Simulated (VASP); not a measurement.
# ScPd (P4mm) in VASP: further runs

Runs on ScPd. Level: r2SCAN. Tasks: single point.

Everything below comes from runs of VASP 6.6.1. Logs are shortened: lines on timing, memory, paths and dates and some standing lists are left out, and cuts for length are marked.

## 1. The cell of the first run

The structure is tetragonal, space group P4mm (No. 99). Conventional cell: a = 3.283 Å, b = 3.283 Å, c = 3.283 Å, α = 90.00°, β = 90.00°, γ = 90.00°. Within 3.6 Å of Sc (site symmetry 4mm) lie 8 Pd at 2.73 to 2.96 Å and 6 Sc at 3.28 Å. Pd (site symmetry 4mm) has 8 Sc at 2.73 to 2.96 Å and 6 Pd at 3.28 Å within 3.6 Å.

## 2. Single point, r2SCAN (all Pd atoms moved -0.200 Å, as atom 2 along Cartesian [0 1 0])

Contents of POSCAR:

```
ScPd
1.0
    3.2830000000      0.0000000000      0.0000000000
    0.0000000000      3.2830000000      0.0000000000
    0.0000000000      0.0000000000      3.2830000000
Sc Pd
1 1
Direct
    0.5000000000      0.5000000000      0.5000000000
    0.0000000000     -0.0609198903      0.0000000000
```

Contents of INCAR.step1:

```
SYSTEM = ScPd
  PREC = Accurate
  ENCUT = 520
  ISMEAR = 0
  SIGMA = 0.15
  LREAL = .False.
  LASPH = .True.
  NELM = 80
  NBANDS = 18
  GGA = PE
  ALGO = Normal
  EDIFF = 1E-4
  LWAVE = .True.
  LCHARG = .False.
```

Contents of INCAR.step2:

```
SYSTEM = ScPd
  PREC = Accurate
  ENCUT = 520
  EDIFF = 1E-7
  ISMEAR = 0
  SIGMA = 0.15
  LREAL = .False.
  LASPH = .True.
  NELM = 80
  ALGO = Normal
  ISIF = 2
  LWAVE = .False.
  LCHARG = .True.
  METAGGA = R2SCAN
  LMIXTAU = .True.
  LELF = .True.
  LVHAR = .True.
  NBANDS = 18
  ISTART = 1
```

Contents of KPOINTS:

```
Automatic mesh
0
Gamma
  14 14 14
  0 0 0
```

Potentials or basis: VASP PAW PBE potentials, release 64 (Sc_sv, Pd).

On the command line:

```sh
$ cat potpaw_PBE.64/Sc_sv/POTCAR potpaw_PBE.64/Pd/POTCAR > POTCAR
$ cp INCAR.step1 INCAR
$ mpirun -np 1 vasp_std > vasp.out
$ cp INCAR.step2 INCAR
$ mpirun -np 1 vasp_std > vasp.out
```

OUTCAR:

```text
SYSTEM = ScPd
   PREC = Accurate
   ENCUT = 520
   EDIFF = 1E-7
   ISMEAR = 0
   LREAL = .False.
   LASPH = .True.
   NELM = 80
   ISIF = 2
   METAGGA = R2SCAN
   ISTART = 1

 ion  position               nearest neighbor table
   1  0.500  0.500  0.500-   2 2.73   2 2.73   2 2.73   2 2.73   2 2.96   2 2.96   2 2.96   2 2.96

   2  0.000  0.939  0.000-   1 2.73   1 2.73   1 2.73   1 2.73   1 2.96   1 2.96   1 2.96   1 2.96

  LATTYP: Found a simple cubic cell.
 ALAT       =     3.2830000000

  Lattice vectors:

 A1 = (   3.2830000000,   0.0000000000,   0.0000000000)
 A2 = (   0.0000000000,   3.2830000000,   0.0000000000)
 A3 = (   0.0000000000,   0.0000000000,   3.2830000000)

Analysis of symmetry for initial positions (statically):
=====================================================================
 Subroutine PRICEL returns:
 Original cell was already a primitive cell.

 Routine SETGRP: Setting up the symmetry group for a
 simple cubic supercell.

 Subroutine GETGRP returns: Found  8 space group operations
 (whereof  8 operations were pure point group operations)
 out of a pool of 48 trial point group operations.

The static configuration has the point symmetry C_4v.

Analysis of symmetry for dynamics (positions and initial velocities):
=====================================================================
 Subroutine PRICEL returns:
 Original cell was already a primitive cell.

 Routine SETGRP: Setting up the symmetry group for a
 simple cubic supercell.

 Subroutine GETGRP returns: Found  8 space group operations
 (whereof  8 operations were pure point group operations)
 out of a pool of 48 trial point group operations.

The dynamic configuration has the point symmetry C_4v.

 Subroutine INISYM returns: Found  8 space group operations
 (whereof  8 operations are pure point group operations),
 and found     1 'primitive' translations

----------------------------------------------------------------------------------------

                                     Primitive cell

  volume of cell :      35.3845

  direct lattice vectors                    reciprocal lattice vectors
     3.283000000  0.000000000  0.000000000     0.304599452  0.000000000  0.000000000
     0.000000000  3.283000000  0.000000000     0.000000000  0.304599452  0.000000000
     0.000000000  0.000000000  3.283000000     0.000000000  0.000000000  0.304599452

  length of vectors
[... 80 lines left out ...]
   ENCUT  =  520.0 eV  38.22 Ry    6.18 a.u.   6.10  6.10  6.10*2*pi/ulx,y,z
   NELM   =     80;   NELMIN=  2; NELMDL=  0     # of ELM steps
   EDIFF  = 0.1E-06   stopping-criterion for ELM
   LREAL  =      F    real-space projection
   EDIFFG = 0.1E-05   stopping-criterion for IOM
   NSW    =      0    number of steps for IOM
   IBRION =     -1    ionic relax: 0-MD 1-quasi-New 2-CG
   NFREE  =      0    steps in history (QN), initial steepest desc. (CG)
   ISIF   =      2    stress and relaxation
   ISYM   =      2    0-nonsym 1-usesym 2-fastsym
   POTIM  = 0.5000    time-step for ionic-motion
   TEBEG  =    0.0;   TEEND  =   0.0 temperature during run
   PSTRESS=    0.0 pullay stress
   NELECT =      21.0000    total number of electrons
   NUPDOWN=      -1.0000    fix difference up-down
   EMIN   =  10.00;   EMAX   =-10.00  energy-range for DOS
   EFERMI =   0.00;   METHOD = LEGACY
   ISMEAR =     0;   SIGMA  =   0.15  broadening in eV -4-tet -1-fermi 0-gaus
   EFERMI_NEDOS =   21; number of points for ismear=-14 and -15
   IALGO  =     38    algorithm
   IMIX   =      4    mixing-type and parameters
     AMIX     =   0.40;   BMIX     =  1.00
     AMIX_MAG =   1.60;   BMIX_MAG =  1.00
  volume/ion in A,a.u.               =      17.69       119.39
  Fermi-wavevector in a.u.,A,eV,Ry     =   1.375763  2.599816 25.752082  1.892725
  Thomas-Fermi vector in A             =   2.501069
   LORBIT       =      0    0 simple, 1 ext, 2 COOP (PROOUT), +10 PAW based schemes
   METAGGA = R2SCAN    functional components
   LHFCALC =     F    Hartree Fock is set to
   AEXX    =    0.0000 exact exchange contribution
   IVDW    =     0    specifies the selected vdW correction
   LEPSILON=     F    determine dielectric tensor
   LRPA    =     F    only Hartree local field effects (RPA)
 non-spin polarized calculation
 Gauss-broadening in eV      SIGMA  =   0.15
  energy-cutoff  :      520.00
  volume of cell :       35.38
 maximum number of plane-waves:       972
   NGX = 13   NGY = 13   NGZ = 13

 number of electron      21.0000005 magnetization

 Free energy of the ion-electron system (eV)
  ---------------------------------------------------
  ext. energy  EPLUGINS =         0.00000000
  ---------------------------------------------------
  free energy    TOTEN  =       -36.10644647 eV

  energy without entropy =      -36.09636961  energy(sigma->0) =      -36.10140804

 E-fermi :   7.4914     XC(G=0): -12.6090

 val. band max:        7.4461915101   @ k =   0.3571   0.4286   0.3571
 cond. band min:       7.5064300409   @ k =   0.3571   0.1429   0.4286
 fundamental gap:      0.0602385309
 Fermi energy:         7.4913607979

 k-point     1 :       0.0000    0.0000    0.0000
  band No.  band energies     occupation
      1     -44.5317      2.00000
      2     -22.0990      2.00000
      3     -22.0894      2.00000
      4     -22.0894      2.00000
      5       0.3313      2.00000
      6       2.4216      2.00000
[... 481 lines left out ...]
      5       1.7174      2.00000
      6       2.8886      2.00000
[... 10 lines left out ...]
     17      17.8773      0.00000
     18      18.6776      0.00000

 [... further k-points ...]

------------------------ aborting loop because EDIFF is reached ----------------------------------------

  FORCE on cell =-STRESS in cart. coord.  units (eV):
  Direction    XX          YY          ZZ          XY          YZ          ZX
  --------------------------------------------------------------------------------------
  -------------------------------------------------------------------------------------
  Total        0.7256844      0.5957848      0.7256844      0.0000000     -0.0000000     -0.0000000
  in kB       32.8583457     26.9766089     32.8583457      0.0000000     -0.0000000     -0.0000000
  external PRESSURE =      30.8977668 kB  Pullay stress =       0.0000000 kB

 VOLUME and BASIS-vectors are now :
 -----------------------------------------------------------------------------
  energy-cutoff  :      520.00
  volume of cell :       35.38
      direct lattice vectors                 reciprocal lattice vectors
     3.283000000  0.000000000  0.000000000     0.304599452  0.000000000  0.000000000
     0.000000000  3.283000000  0.000000000     0.000000000  0.304599452  0.000000000
     0.000000000  0.000000000  3.283000000     0.000000000  0.000000000  0.304599452

 POSITION                                       TOTAL-FORCE (eV/Angst)
 -----------------------------------------------------------------------------------
      1.64150      1.64150      1.64150         0.000000     -0.702194      0.000000
      0.00000      3.08300      0.00000        -0.000000      0.702194     -0.000000
 -----------------------------------------------------------------------------------
    total drift:                                0.000000     -0.000594      0.000001

  FREE ENERGIE OF THE ION-ELECTRON SYSTEM (eV)
  ---------------------------------------------------
  free  energy   TOTEN  =       -36.1064464730 eV

  energy  without entropy=      -36.0963696142  energy(sigma->0) =      -36.10140804
```

OSZICAR.step1:

```text
N       E                     dE             d eps       ncg     rms          rms(c)
DAV:   1     0.198062893927E+03    0.19806E+03   -0.10226E+04 10512   0.120E+03
DAV:   2    -0.630528942663E+01   -0.20437E+03   -0.19768E+03 10472   0.368E+02
DAV:   3    -0.143177992157E+02   -0.80125E+01   -0.77883E+01 13124   0.846E+01
DAV:   4    -0.144918901136E+02   -0.17409E+00   -0.17361E+00 14324   0.123E+01
DAV:   5    -0.144967626958E+02   -0.48726E-02   -0.48723E-02 13354   0.175E+00    0.819E+00
DAV:   6    -0.133617794625E+02    0.11350E+01   -0.20076E+00 13782   0.190E+01    0.354E+00
DAV:   7    -0.132193141634E+02    0.14247E+00   -0.77090E-01 11404   0.721E+00    0.133E+00
DAV:   8    -0.131783333132E+02    0.40981E-01   -0.14806E-01 15862   0.425E+00    0.590E-01
DAV:   9    -0.131747938656E+02    0.35394E-02   -0.26424E-02 13276   0.240E+00    0.267E-01
DAV:  10    -0.131738353626E+02    0.95850E-03   -0.79408E-03 13636   0.117E+00    0.809E-02
DAV:  11    -0.131736998621E+02    0.13550E-03   -0.88976E-04 13728   0.388E-01    0.265E-02
DAV:  12    -0.131736909469E+02    0.89152E-05   -0.54628E-05  5586   0.102E-01
   1 F= -.13173691E+02 E0= -.13168174E+02  d E =-.110345E-01
```

Wall time 8.3 min (1 thread of Intel Xeon 8259CL, shared host); peak memory 0.3 GiB.

Results:

* Free energy: -36.1064 eV
* Pressure: 3.1 GPa
* Largest force: 0.702 eV/Å
* Band gap on the k mesh: zero (an odd number of electrons rules out a gap without spin polarisation)

Forces in eV/Å, atoms in the order of the input:
```
Sc   0.000 -0.702  0.000
Pd   0.000  0.702  0.000
```

Levels at points of the mesh, in eV from the Fermi level:
```tsv
k point	band 6	band 7	band 8	band 9	band 10	band 11	band 12	band 13	band 14	band 15
(0.00, 0.00, 0.00)	-5.07	-4.96	-3.16	-3.06	-3.06	1.14	1.41	3.37	3.37	3.48
(0.50, 0.00, 0.00)	-4.34	-3.51	-3.47	-3.14	-2.87	-0.85	0.35	1.53	1.60	3.02
(0.00, 0.50, 0.00)	-4.38	-3.41	-3.41	-3.13	-2.90	-0.86	0.31	1.45	1.45	3.01
(0.50, 0.50, 0.00)	-4.98	-3.94	-3.92	-2.17	-0.62	0.46	0.64	1.99	3.26	3.27
(0.50, 0.00, 0.50)	-4.90	-3.84	-3.84	-2.18	-0.69	0.54	0.54	1.72	3.10	3.10
(0.50, 0.50, 0.50)	-4.28	-4.28	-2.14	-2.12	-1.20	-1.19	-1.19	3.90	3.92	5.84
```

Caveat: the cell differs from its parent crystal (all Pd atoms moved -0.200 Å, as atom 2 along Cartesian [0 1 0]); the cell stands under pressure; the PAW data sets were made with another functional, which shifts forces and pressure a little.

## 3. Single point, r2SCAN (all Pd atoms moved +0.150 Å, as atom 2 along Cartesian [0 1 0])

Edit POSCAR of step 2 so:

```diff
@@ -9,2 +9,2 @@
     0.5000000000      0.5000000000      0.5000000000
-    0.0000000000     -0.0609198903      0.0000000000
+    0.0000000000      0.0456899178      0.0000000000
```

Contents of INCAR.step1:

```
PREC = Accurate
ENCUT = 520
ISMEAR = 0
SIGMA = 0.15
LREAL = False
LASPH = True
NELM = 80
NBANDS = 18
GGA = PE
ALGO = Normal
EDIFF = 1E-4
LWAVE = True
LCHARG = False
```

Contents of INCAR.step2:

```
PREC = Accurate
ENCUT = 520
EDIFF = 1E-7
ISMEAR = 0
SIGMA = 0.15
LREAL = False
LASPH = True
NELM = 80
ALGO = Normal
ISIF = 2
LWAVE = False
LCHARG = True
METAGGA = R2SCAN
LMIXTAU = True
LELF = True
LVHAR = True
NBANDS = 18
ISTART = 1
```

Contents of KPOINTS:

```
Automatic mesh
0
Gamma
  14 14 14
```

Potentials or basis: VASP PAW PBE potentials, release 64 (Sc_sv, Pd).

On the command line:

```sh
$ cat potpaw_PBE.64/Sc_sv/POTCAR potpaw_PBE.64/Pd/POTCAR > POTCAR
$ cp INCAR.step1 INCAR
$ mpirun -np 1 vasp_std > vasp.out
$ cp INCAR.step2 INCAR
$ mpirun -np 1 vasp_std > vasp.out
```

Run time: 7.8 min. Hardware: 1 thread of Intel Xeon 8259CL, shared host; peak memory 0.3 GiB.

It converged, with:

* Free energy: -36.1369 eV
* Pressure: 2.5 GPa
* Largest force: 0.518 eV/Å
* Band gap on the k mesh: zero (an odd number of electrons rules out a gap without spin polarisation)

Forces in eV/Å, atoms in the order of the input:
```
Sc   0.000  0.518  0.000
Pd   0.000 -0.518  0.000
```

Stress tensor (GPa, compression positive):
```
2.64 0.00 0.00
0.00 2.32 0.00
0.00 0.00 2.64
```

Levels at points of the mesh, in eV from the Fermi level:
```csv
k point,band 8,band 9,band 10,band 11,band 12,band 13
"(0.00, 0.00, 0.00)",-3.12,-3.06,-3.06,1.22,1.38,3.39
"(0.50, 0.00, 0.00)",-3.43,-3.14,-2.83,-0.83,0.27,1.49
"(0.00, 0.50, 0.00)",-3.40,-3.14,-2.85,-0.84,0.25,1.44
"(0.50, 0.50, 0.00)",-3.90,-2.15,-0.61,0.49,0.60,1.92
"(0.50, 0.00, 0.50)",-3.86,-2.16,-0.65,0.54,0.54,1.77
"(0.50, 0.50, 0.50)",-2.12,-2.10,-1.21,-1.20,-1.20,3.90
```

Caveat: the cell differs from its parent crystal (all Pd atoms moved +0.150 Å, as atom 2 along Cartesian [0 1 0]); the PAW data sets were made with another functional, which shifts forces and pressure a little.

The gap in the log of VASP goes by the Fermi energy; the results here count the filled bands.